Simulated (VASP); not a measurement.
# HfOs (P1) in VASP: a series of runs, part 3 of 3

VASP 6.6.1. Earlier steps stand in the parts before.

## (4) Single point, PBEsol

This run uses another cell than the first one, of 17.30 Å³/atom.

Input file INCAR:

```
SYSTEM = HfOs
PREC = Accurate ; ENCUT = 520
EDIFF = 1E-7 ; ISMEAR = -1
SIGMA = 0.1 ; LREAL = .False.
LASPH = .True. ; NELM = 60
ALGO = Normal ; ISIF = 2
LWAVE = .False. ; LCHARG = .False.
GGA = PS ; NBANDS = 16
```

Input file KPOINTS:

```
Automatic mesh
0
Gamma
  6 6 6
  0 0 0
```

Input file POSCAR:

```
HfOs
1.0
    3.2323293277     -0.0375523795      0.0204539768
   -0.0375523795      3.2847664327     -0.0152653578
    0.0204539768     -0.0152653578      3.2602657338
Hf Os
1 1
Direct
    0.9983100000      0.0017400000      0.9998800000
    0.4970200000      0.4970800000      0.5056600000
```

Potentials or basis: VASP PAW PBE potentials, release 64 (Hf_pv, Os).

Launch:

```sh
$ cat potpaw_PBE.64/Hf_pv/POTCAR potpaw_PBE.64/Os/POTCAR > POTCAR
$ mpirun -np 1 vasp_std > vasp.out
```

OUTCAR:

```text
SYSTEM = HfOs
   PREC = Accurate
   ENCUT = 520
   EDIFF = 1E-7
   ISMEAR = -1
   LREAL = .False.
   LASPH = .True.
   NELM = 60
   ISIF = 2
   GGA = PS

 ion  position               nearest neighbor table
   1  0.998  0.002  1.000-   2 2.78   2 2.80   2 2.80   2 2.82   2 2.82   2 2.83   2 2.85   2 2.88

   2  0.497  0.497  0.506-   1 2.78   1 2.80   1 2.80   1 2.82   1 2.82   1 2.83   1 2.85   1 2.88

  LATTYP: Found a triclinic cell.
 ALAT       =     7.9102714609
 B/A-ratio  =     0.4086600800
[... 649 lines left out ...]
------------------------ aborting loop because EDIFF is reached ----------------------------------------

  FORCE on cell =-STRESS in cart. coord.  units (eV):
  Direction    XX          YY          ZZ          XY          YZ          ZX
  --------------------------------------------------------------------------------------
  -------------------------------------------------------------------------------------
  Total       -1.2210184     -2.0408098     -1.6876395      0.4743346      0.1810992     -0.2374915
  in kB      -56.5254179    -94.4765664    -78.1270189     21.9586877      8.3837448    -10.9943509
  external PRESSURE =     -76.3763344 kB  Pullay stress =       0.0000000 kB

 VOLUME and BASIS-vectors are now :
 -----------------------------------------------------------------------------
  energy-cutoff  :      520.00
  volume of cell :       34.61
      direct lattice vectors                 reciprocal lattice vectors
     3.232329328 -0.037552379  0.020453977     0.309427590  0.003528519 -0.001924739
    -0.037552379  3.284766433 -0.015265358     0.003528519  0.304482510  0.001403524
     0.020453977 -0.015265358  3.260265734    -0.001924739  0.001403524  0.306742111

 POSITION                                       TOTAL-FORCE (eV/Angst)
 -----------------------------------------------------------------------------------
      3.24725     -0.04704      3.28027        -0.039584     -0.103561      0.126910
      1.59821      1.60641      1.65116         0.039584      0.103561     -0.126910
 -----------------------------------------------------------------------------------
    total drift:                                0.000067     -0.000045      0.000041

  FREE ENERGIE OF THE ION-ELECTRON SYSTEM (eV)
  ---------------------------------------------------
  free  energy   TOTEN  =       -24.0543689463 eV

  energy  without entropy=      -24.0354090026  energy(sigma->0) =      -24.04488897
```

OSZICAR:

```text
N       E                     dE             d eps       ncg     rms          rms(c)
DAV:   1     0.686734537519E+02    0.68673E+02   -0.91552E+03  3584   0.107E+03
DAV:   2    -0.220379741793E+02   -0.90711E+02   -0.82147E+02  4384   0.286E+02
DAV:   3    -0.250868672852E+02   -0.30489E+01   -0.30113E+01  4488   0.390E+01
DAV:   4    -0.251125678737E+02   -0.25701E-01   -0.25693E-01  4392   0.439E+00
DAV:   5    -0.251129088210E+02   -0.34095E-03   -0.34094E-03  4560   0.418E-01    0.685E+01
DAV:   6    -0.243391251300E+02    0.77378E+00   -0.11298E+00  4712   0.775E+00    0.363E+01
DAV:   7    -0.242011229095E+02    0.13800E+00   -0.10492E+00  4424   0.721E+00    0.139E+01
DAV:   8    -0.240590256223E+02    0.14210E+00   -0.39547E-01  4664   0.490E+00    0.192E+00
DAV:   9    -0.240545615088E+02    0.44641E-02   -0.34979E-02  4288   0.143E+00    0.123E+00
DAV:  10    -0.240543696863E+02    0.19182E-03   -0.69356E-04  4624   0.194E-01    0.103E-01
DAV:  11    -0.240543694633E+02    0.22294E-06   -0.24887E-05  4440   0.476E-02    0.140E-01
DAV:  12    -0.240543688500E+02    0.61334E-06   -0.52718E-06  5144   0.165E-02    0.163E-02
DAV:  13    -0.240543690170E+02   -0.16703E-06   -0.62489E-07  4328   0.600E-03    0.120E-02
DAV:  14    -0.240543689116E+02    0.10548E-06   -0.96059E-08  3080   0.257E-03    0.231E-03
DAV:  15    -0.240543689463E+02   -0.34766E-07   -0.12262E-08  2400   0.105E-03
   1 F= -.24054369E+02 E0= -.24044889E+02  d E =-.189599E-01
```

stdout:

```text
POSCAR found type information on POSCAR HfOs
 POSCAR found :  2 types and       2 ions
 scaLAPACK will be used
 -----------------------------------------------------------------------------
|                                                                             |
|                                                                             |
|     You enforced a specific xc type in the INCAR file but a different       |
|     I HOPE YOU KNOW WHAT YOU ARE DOING!                                     |
|                                                                             |
 -----------------------------------------------------------------------------

 LDA part: xc-table for (Slater+PW92), standard interpolation
 POSCAR, INCAR and KPOINTS ok, starting setup
 FFT: planning ... GRIDC
 FFT: planning ... GRID_SOFT
 FFT: planning ... GRID
 WAVECAR not read
 entering main loop
```

Run time: 26 s. Hardware: 1 thread of Intel Xeon Platinum 8375C at 2.90GHz (Ice Lake), shared host; peak memory 0.19 GiB.

What came out:

| Property | Result |
| --- | --- |
| Free energy | -24.0544 eV |
| Pressure | -7.6 GPa |
| Largest force | 0.169 eV/Å |
| Band gap on the k mesh | zero (bands 9 and 10 overlap by 1.47 eV) |

Forces in eV/Å, atoms in the order of the input:
```
Hf  -0.040 -0.104  0.127
Os   0.040  0.104 -0.127
```

Stress tensor (GPa, compression positive):
```
-5.65  2.20 -1.10
 2.20 -9.45  0.84
-1.10  0.84 -7.81
```

Caveat: the cell stands under tension; the PAW data sets were made with another functional, which shifts forces and pressure a little; spin-orbit coupling is left out, which moves the levels of the heavy elements.

## (5) Summary

```tsv
cell	gap on the mesh (eV)	pressure (GPa)	largest force (eV/Å)
a = 3.227, b = 3.280, c = 3.255 Å, angles 90.5, 89.3, 91.3°, 2 atoms, atomic positions A	none	-6.6	0.17
a = 3.227, b = 3.280, c = 3.255 Å, angles 90.5, 89.3, 91.3°, 2 atoms, atomic positions B	none	-6.5	0.23
a = 3.233, b = 3.285, c = 3.260 Å, angles 90.5, 89.3, 91.3°, 2 atoms, atomic positions C	none	-7.6	0.17
```

Alike in all rows: task single point; level PBEsol; potentials or basis VASP PAW PBE potentials, release 64 (Hf_pv, Os); no spin polarisation; k mesh 6 × 6 × 6; cutoff (eV) 520; smearing fermi-dirac 0.1 eV.

Caveats: the cell stands under tension; the PAW data sets were made with another functional, which shifts forces and pressure a little; spin-orbit coupling is left out, which moves the levels of the heavy elements.

Absolute energies hang on the potentials; compare differences alone.
